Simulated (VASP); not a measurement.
## Which magnetic order does ZnCr2S4 (Kalininite) take?

Aim: compare collinear orders of ZnCr2S4 (Kalininite). The start is a cell from a database of measured crystal structures.

Program: VASP 6.6.1. Level of theory: PBE, DFT+U (Cr d 3.5 eV), spin-polarised, from parallel moments; plane waves and PAW (Zn, Cr_pv, S), in the first sound run; inputs show where later runs differ. Results are calculated unless marked as measured.

This is a report of a sequence of runs, with most program output left out.

**1. Starting point**

It takes space group Fd-3m (No. 227, cubic). Conventional cell: a = 9.986 Å, b = 9.986 Å, c = 9.986 Å, α = 90.00°, β = 90.00°, γ = 90.00°. Nearest to Zn lie 4 S at 2.32 Å. Nearest to Cr lie 6 S at 2.41 Å. S has 1 Zn at 2.32 Å and 3 Cr at 2.41 Å nearest. Farther neighbours and most contacts between anions are not listed.

Coordinates:

```xyz
14
Lattice="0.0000 4.9930 4.9930 4.9930 0.0000 4.9930 4.9930 4.9930 0.0000" Properties=species:S:1:pos:R:3 pbc="T T T"
Zn    0.0000    0.0000    0.0000
Zn    2.4965    2.4965    2.4965
Cr    6.2413    6.2413    6.2413
Cr    6.2413    3.7448    3.7448
Cr    3.7448    3.7448    6.2413
Cr    3.7448    6.2413    3.7448
S     3.8366    3.8366    3.8366
S     8.6459    6.3331    6.3331
S     6.1494    6.1494    3.8366
S     6.3331    8.6459    6.3331
S     3.8366    6.1494    6.1494
S     8.6459    8.6459    8.6459
S     6.1494    3.8366    6.1494
S     6.3331    6.3331    8.6459
```

**2. Magnetic order, start order ferro**

Each run starts from other signs of the moments at the same geometry and cutoff; gentle mixing helps it keep them. Any wave vector in a name is a fraction of the reciprocal vectors of the first cell as typed.

File INCAR:

```
SYSTEM = ZnCr2S4
PREC = Normal
ENCUT = 350
EDIFF = 1E-06
NELM = 150
ISMEAR = -1
SIGMA = 0.1
LREAL = .FALSE.
ALGO = Normal
GGA = PE
NBANDS = 77
ISPIN = 2
MAGMOM = 0 0 3 3 3 3 0 0 0 0 0 0 0 0
LDAU = .TRUE.
LDAUTYPE = 2
LDAUL = -1 2 -1
LDAUU = 0 3.5 0
LDAUJ = 0 0 0
LDAUPRINT = 1
LASPH = .TRUE.
LMAXMIX = 4
LORBIT = 11
LWAVE = .FALSE.
LCHARG = .TRUE.
KPAR = 4
AMIX = 0.2
BMIX = 1E-04
AMIX_MAG = 0.8
BMIX_MAG = 1E-04
```

File POSCAR:

```
ZnCr2S4
1.0
    0.0000000000      4.9930000000      4.9930000000
    4.9930000000      0.0000000000      4.9930000000
    4.9930000000      4.9930000000      0.0000000000
Zn Cr S
2 4 8
Direct
    0.0000000000      0.0000000000      0.0000000000
    0.2500000000      0.2500000000      0.2500000000
    0.6250000000      0.6250000000      0.6250000000
    0.1250000000      0.6250000000      0.6250000000
    0.6250000000      0.6250000000      0.1250000000
    0.6250000000      0.1250000000      0.6250000000
    0.3842000000      0.3842000000      0.3842000000
    0.4026000000      0.8658000000      0.8658000000
    0.3842000000      0.3842000000      0.8474000000
    0.8658000000      0.4026000000      0.8658000000
    0.8474000000      0.3842000000      0.3842000000
    0.8658000000      0.8658000000      0.8658000000
    0.3842000000      0.8474000000      0.3842000000
    0.8658000000      0.8658000000      0.4026000000
```

File KPOINTS:

```
Automatic mesh
0
Gamma
4 4 4
0 0 0
```

Potentials, in the order of the species: Zn, Cr_pv and S (PBE family, release 64).

On the command line:

```sh
> mpirun -np 4 vasp_std
```

Wall time 59 s (4 MPI ranks of AMD EPYC 7R43, shared host); peak memory 1 GiB.

The magnetic state follows from one typed start and may not be the lowest. The gap is read on the k-mesh alone, so it is an upper bound where the band edges lie off the mesh.

Numbers from this step:

| Item | Value |
| --- | --- |
| electronic cycles | 17 |
| electrons | 120 |
| free energy (TOTEN) | -75.4994 eV |
| energy at zero smearing | -75.4990 eV |
| Fermi energy | 5.437 eV |
| moment of the cell, from the last line of the log | 12.00 μB |
| metallic | no |
| gap on the k-mesh | 1.003 eV |
| least direct gap on the k-mesh | 1.003 eV |

Spin moment in the PAW sphere by atom:

```
atom  spin moment in the PAW sphere (μB)
 Zn1                                0.01
 Zn2                                0.01
 Cr3                                3.11
 Cr4                                3.11
 Cr5                                3.11
 Cr6                                3.11
  S7                               -0.11
  S8                               -0.11
  S9                               -0.11
 S10                               -0.11
 S11                               -0.11
 S12                               -0.11
 S13                               -0.11
 S14                               -0.11
```

Force by atom:

```
atom  x (eV/Å)  y (eV/Å)  z (eV/Å)   size
 Zn1     0.000     0.000     0.000  0.000
 Zn2     0.000     0.000     0.000  0.000
 Cr3     0.000     0.000     0.000  0.000
 Cr4     0.000     0.000     0.000  0.000
 Cr5     0.000     0.000     0.000  0.000
 Cr6     0.000     0.000     0.000  0.000
  S7    -0.068    -0.068    -0.068  0.118
  S8     0.068    -0.068    -0.068  0.118
  S9     0.068     0.068    -0.068  0.118
 S10    -0.068     0.068    -0.068  0.118
 S11    -0.068     0.068     0.068  0.118
 S12     0.068     0.068     0.068  0.118
 S13     0.068    -0.068     0.068  0.118
 S14    -0.068    -0.068     0.068  0.118
```

Spin density in the ac plane at fractional y = 0.384, with atoms of S within 0.2 Å of it.

Ten even steps from '_' (-4.61 × 1e-2 e/Å³) to '@' (3.22 × 1e-2 e/Å³), each cell a mean:
```
==++++++==++**++====++++++==::__::..__--
==++++++==--==**----==++++++--__::==..__
--++****++::::**++..--++****++::::**==..
==**####**==..::==..::++######++--::::::
--**##@@%%**--______..==##%%%%##++::____
--++##@@@@%%**==::::--==##@@@@%%##++--::
==++**%%@@%%##**++++++++**##@@%%##**++==
++++****####********##******######**++++
++++++++++++====++##%%##**++====++++++++
++++++++==::..::--++##%%##++--..::--==++
++++++++==::..____::++##**++::__....--==
++++++++++==--++--__--++**++::__==++--==
********++++**##++__::==****==__::****++
****************--....==**##**--..::==**
**************++==::::++##%%%%**==::--++
++************++++====++##@@@@%%**++====
++++************++++++++**%%@@@@##**++++
++++++**********++++++++****######**++++
++++++++********++++++++++++++****++++++
++++++++++******++++++++++==----==--====
```
Columns run along a (7.1 Å), rows up along c (7.1 Å). Atoms in or near the plane, at fractional coordinates: S at (0.38, 0.38), S at (0.38, 0.85), S at (0.87, 0.87), S at (0.85, 0.38).

Valence density in the ac plane at fractional y = 0.384, with atoms of S within 0.2 Å of it. It is the smooth field of the valence electrons, not physical close to the nuclei.

Ten even steps from '_' (0.0 e/Å³) to '@' (1.1 e/Å³), each cell a mean:
```
______..--##@@@@**::______..==%%@@@@##--
::____..--%%@@##%%**::____..--%%##==%%##
++..____::##%%::--@@++..____::##%%::==@@
**::..__..==@@**--@@##--..__..==%%%%##@@
**::..____::++%%@@@@%%--..____..==##%%%%
--::..____..::==****++--..______..::--==
..__________....::::::....__________....
________..........................______
________::----::....____....------..____
______..--**%%##==::____..::++%%##++::__
______..--%%@@@@%%++::....::**@@@@@@**::
::____..::##%%::++%%==....::**@@----%%**
--......::++@@==::@@##::....==%%**::##@@
++::::::::--##@@%%@@%%--....::++@@%%@@@@
==::--====----++##%%**--..__..::==##%%##
::::::++%%==::::::----::..______..::----
..__..::++==::........______________....
______..::--::..____________......______
________::::::..____________::::::..____
______..::==++--::________..--****++::__
```
Columns run along a (7.1 Å), rows up along c (7.1 Å). Atoms in or near the plane, at fractional coordinates: S at (0.38, 0.38), S at (0.38, 0.85), S at (0.87, 0.87), S at (0.85, 0.38).

The largest moment at the end is 3.11 μB, and the moments of the cell sum to 12.00 μB.

**3. Magnetic order, start order antiferro**

This step: PBE, DFT+U (Cr d 3.5 eV), spin-polarised, from moments of both signs; plane waves and PAW (Zn, Cr_pv, S) (VASP 6.6.1).

Edit INCAR of step 2 so:

```diff
@@ -12,3 +12,3 @@
 ISPIN = 2
-MAGMOM = 0 0 3 3 3 3 0 0 0 0 0 0 0 0
+MAGMOM = 0 0 3 3 -3 -3 0 0 0 0 0 0 0 0
 LDAU = .TRUE.
```

POSCAR is that of step 2.

KPOINTS is that of step 2.

On the command line:

```sh
> mpirun -np 4 vasp_std
```

The job ended after 86 s (4 MPI ranks; peak memory 1.2 GiB; 5.5 min of CPU time).

Numbers from this step:

```
electronic cycles              : 18
free energy (TOTEN)            : -75.3629 eV
energy at zero smearing        : -75.3626 eV
Fermi energy                   : 5.446 eV
gap on the k-mesh              : 1.342 eV
least direct gap on the k-mesh : 1.844 eV
```

Spin moment in the PAW sphere by atom:

```
atom  spin moment in the PAW sphere (μB)
 Zn1                                0.00
 Zn2                                0.00
 Cr3                                3.04
 Cr4                                3.04
 Cr5                               -3.04
 Cr6                               -3.04
  S7                                0.03
  S8                                0.03
  S9                               -0.03
 S10                               -0.03
 S11                                0.03
 S12                                0.03
 S13                               -0.03
 S14                               -0.03
```

Force by atom:

```
atom  x (eV/Å)  y (eV/Å)  z (eV/Å)   size
 Zn1     0.000     0.000     0.000  0.000
 Zn2     0.000     0.000     0.000  0.000
 Cr3     0.000     0.000     0.000  0.000
 Cr4     0.000     0.000     0.000  0.000
 Cr5     0.000     0.000     0.000  0.000
 Cr6     0.000     0.000     0.000  0.000
  S7    -0.142    -0.112    -0.112  0.212
  S8     0.142    -0.112    -0.112  0.212
  S9     0.142     0.112    -0.112  0.212
 S10    -0.142     0.112    -0.112  0.212
 S11    -0.142     0.112     0.112  0.212
 S12     0.142     0.112     0.112  0.212
 S13     0.142    -0.112     0.112  0.212
 S14    -0.142    -0.112     0.112  0.212
```

Spin density in the ac plane at fractional y = 0.384, with atoms of S within 0.2 Å of it.

Values in units of 1e-2 e/Å³, 11 rows by 16 columns, each cell a mean:
```
-0.8 -0.2 -0.4 -1.4 -1.4  1.2 -0.5 -2.1 -0.8 -0.2 -0.4 -1.3 -0.5  2.9  0.4 -1.9
-2.4 -0.2  0.5 -0.6 -3.4 -2.6 -0.2 -3.6 -2.4 -0.2  0.4 -0.6 -3.4 -2.7 -0.3 -3.8
-0.9  0.4  1.9  2.1  0.5 -0.5  0.9  0.8 -0.4  0.5  1.9  2.1  0.5 -0.8 -0.2 -0.4
 0.1  0.5  1.6  2.6  2.1  0.9  0.2 -0.1 -0.2  0.3  1.5  2.6  2.1  1.0  0.2  0.0
 0.0  0.1  0.2  0.3  0.1  0.0 -0.3 -1.1 -1.8 -1.3 -0.3  0.2  0.1  0.0  0.1  0.0
 0.0  0.0 -0.1 -0.6 -2.3 -2.7 -0.4  0.5 -0.9 -1.3 -0.4  0.5 -1.3 -2.8 -1.4 -0.3
 0.2  0.1  0.1  0.1 -0.2 -0.8  0.2  4.2  2.5  0.3  0.3  2.4  4.0  0.0 -0.8  0.2
 0.4  0.1  0.0  0.1  0.3  0.6  0.1  1.8  2.7  0.5 -0.9 -0.3  2.1  2.4  0.4  0.4
-0.1  0.0  0.0  0.0  0.0  0.0 -0.1 -0.1  0.1 -0.5 -2.0 -2.8 -1.6 -0.3  0.0 -0.1
-0.1  0.0  0.1  0.2  0.3  0.1  0.0 -0.1 -0.1 -0.3 -0.8 -1.4 -1.3 -0.8 -0.4 -0.1
-0.1 -0.1 -0.2  0.1  0.9  0.9  0.0 -0.2 -0.1 -0.1 -0.2  0.3  1.9  1.9  0.3 -0.2
```
Columns run along a (7.1 Å), rows up along c (7.1 Å). Atoms in or near the plane, at fractional coordinates: S at (0.38, 0.38), S at (0.38, 0.85), S at (0.87, 0.87), S at (0.85, 0.38).

Valence density in the ac plane at fractional y = 0.384, with atoms of S within 0.2 Å of it. It is the smooth field of the valence electrons, not physical close to the nuclei.

Ten even steps from '_' (0.0 e/Å³) to '@' (1.1 e/Å³), each cell a mean:
```
______..--##@@@@**::______..==%%@@@@##--
::____..--%%@@##%%**::____..--%%##==%%##
++..____::##%%::--@@++..____::##%%::==@@
**::..__..==@@**--@@##--..__..==%%%%##@@
**::..____::++%%@@@@%%--..____..==##%%%%
--::..____..::==****++--..______..::--==
..__________....::::::....__________....
________..........................______
________::----::....____....------..____
______..--**%%##==::____..::++%%##++::__
______..--%%@@@@%%++::....::**@@@@@@**::
::____..::##%%::++%%==....::**@@----%%**
--......::++@@==::@@##::....==%%**::##@@
++::::::::--##@@%%@@%%--....::++@@%%@@@@
==::--====----++##%%**--..__..::==##%%##
::::::++%%==::::::----::..______..::----
..__..::++==::........______________....
______..::--::..____________......______
________::::::..____________::::::..____
______..::==++==::________..--****++::__
```
Columns run along a (7.1 Å), rows up along c (7.1 Å). Atoms in or near the plane, at fractional coordinates: S at (0.38, 0.38), S at (0.38, 0.85), S at (0.87, 0.87), S at (0.85, 0.38).

The largest moment at the end is 3.04 μB, and the moments of the cell sum to 0.00 μB.

**4. Magnetic order, start order ferri**

Edit INCAR of step 3 so:

```diff
@@ -12,3 +12,3 @@
 ISPIN = 2
-MAGMOM = 0 0 3 3 -3 -3 0 0 0 0 0 0 0 0
+MAGMOM = 0 0 3 3 3 -3 0 0 0 0 0 0 0 0
 LDAU = .TRUE.
@@ -23,3 +23,3 @@
 LWAVE = .FALSE.
-LCHARG = .TRUE.
+LCHARG = .FALSE.
 KPAR = 4
```

POSCAR is that of step 3.

KPOINTS is that of step 3.

On the command line:

```sh
> mpirun -np 4 vasp_std
```

Wall time 85 s (4 MPI ranks); peak memory 1.2 GiB.

Spin moment in the PAW sphere by atom:

```
atom  spin moment in the PAW sphere (μB)
 Zn1                                0.01
 Zn2                                0.01
 Cr3                                3.07
 Cr4                                3.07
 Cr5                                3.07
 Cr6                               -3.00
  S7                               -0.04
  S8                               -0.04
  S9                               -0.04
 S10                               -0.10
 S11                               -0.04
 S12                               -0.04
 S13                               -0.10
 S14                               -0.04
```

The largest moment at the end is 3.07 μB, and the moments of the cell sum to 6.00 μB.

**5. Summary**

This step: collinear magnetic orders, PBE, DFT+U (Cr d 3.5 eV); plane waves and PAW (VASP 6.6.1).

This step runs nothing: it gathers the runs above.

This step gave:

```yaml
mean_moment_in_the_lowest_run: 3.107 μB
```

Orders, by row:

```
    order  signs  energy above the lowest (meV/magnetic atom)  total moment (μB)  mean moment on carriers (μB)  gap on the mesh (eV)  signs at the end, of the atoms given a moment
    ferro   ++++                                            0                 12                         3.107                 1.003                                           ++++
antiferro   ++--                                        34.09                  0                         3.035                 1.342                                           ++--
    ferri   +++-                                        25.59                  6                         3.053                 1.319                                           +++-
```

**6. What came out**

- lowest order: fm
- mean moment in the lowest run: 3.11 μB

The lowest run started as ferro and holds 3.11 μB on average over the atoms that were given a moment; the next state, from ferri, lies 25.6 meV a magnetic atom higher. It ends with the signs ++++ and a net moment of 12.00 μB a cell: all moments parallel. The cell was not relaxed for each state; their pressures run from 4.1 to 4.2 GPa, which can move the order. Only these collinear orders were tried, and their comparison leaves spin-orbit coupling out.

[Lines on the potential files, build, host, timing and source positions are cut from VASP's logs without a mark.]

[Logs are printed without paths, hosts, clocks, repeated set-up lines and the standing remarks that a program may print on its own settings, such as how far it seeks lower states.]

[Hosts, paths, dates, database ids (printed as entryN), source tags and the programs' standing remarks are cut or masked in the printed files.]

[Runs that stopped without an error message from VASP are left out.]

[In band tables of VASP the shares of atoms and orbitals are scaled to a sum of 1 inside the atoms' spheres.]
